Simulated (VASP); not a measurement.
GeO$_{2}$ (rutile): the lattice constant c from VASP (plane waves, PAW) at several levels of theory. Static lattice.  The measured value holds thermal and zero-point effects that the static calculation lacks.

```json
[
 {"level": "LDA", "lattice constant c (Å)": "2.874", "error against measurement": "+0.4 %"},
 {"level": "PBE", "lattice constant c (Å)": "2.910", "error against measurement": "+1.7 %"},
 {"level": "PBEsol", "lattice constant c (Å)": "2.889", "error against measurement": "+1.0 %"},
 {"level": "r2SCAN", "lattice constant c (Å)": "2.880", "error against measurement": "+0.6 %"}
]
```

Measured: 2.862 Å (as given by Zenji Hiroi, Progress in Solid State Chemistry (2015), arXiv:1503.02262).

The cell of the LDA run:

```xyz
6
Lattice="4.3876 0.0000 0.0000 0.0000 4.3876 0.0000 0.0000 0.0000 2.8745" Properties=species:S:1:pos:R:3 pbc="T T T"
Ge     0.0000     0.0000     2.8745
Ge     2.1938     2.1938     1.4372
O      1.3413     1.3413     0.0000
O      3.5351     0.8525     1.4372
O      0.8525     3.5351     1.4372
O      3.0463     3.0463     2.8745
```

Only levels that ran to the end are used. Left out are those held back, those with too coarse a band path, GW runs whose mesh misses a band edge, hybrids' fits of cells that aren't cubic and levels without matching references; a question may draw on a part of the rest.

The compound is GeO2 in the rutile structure.
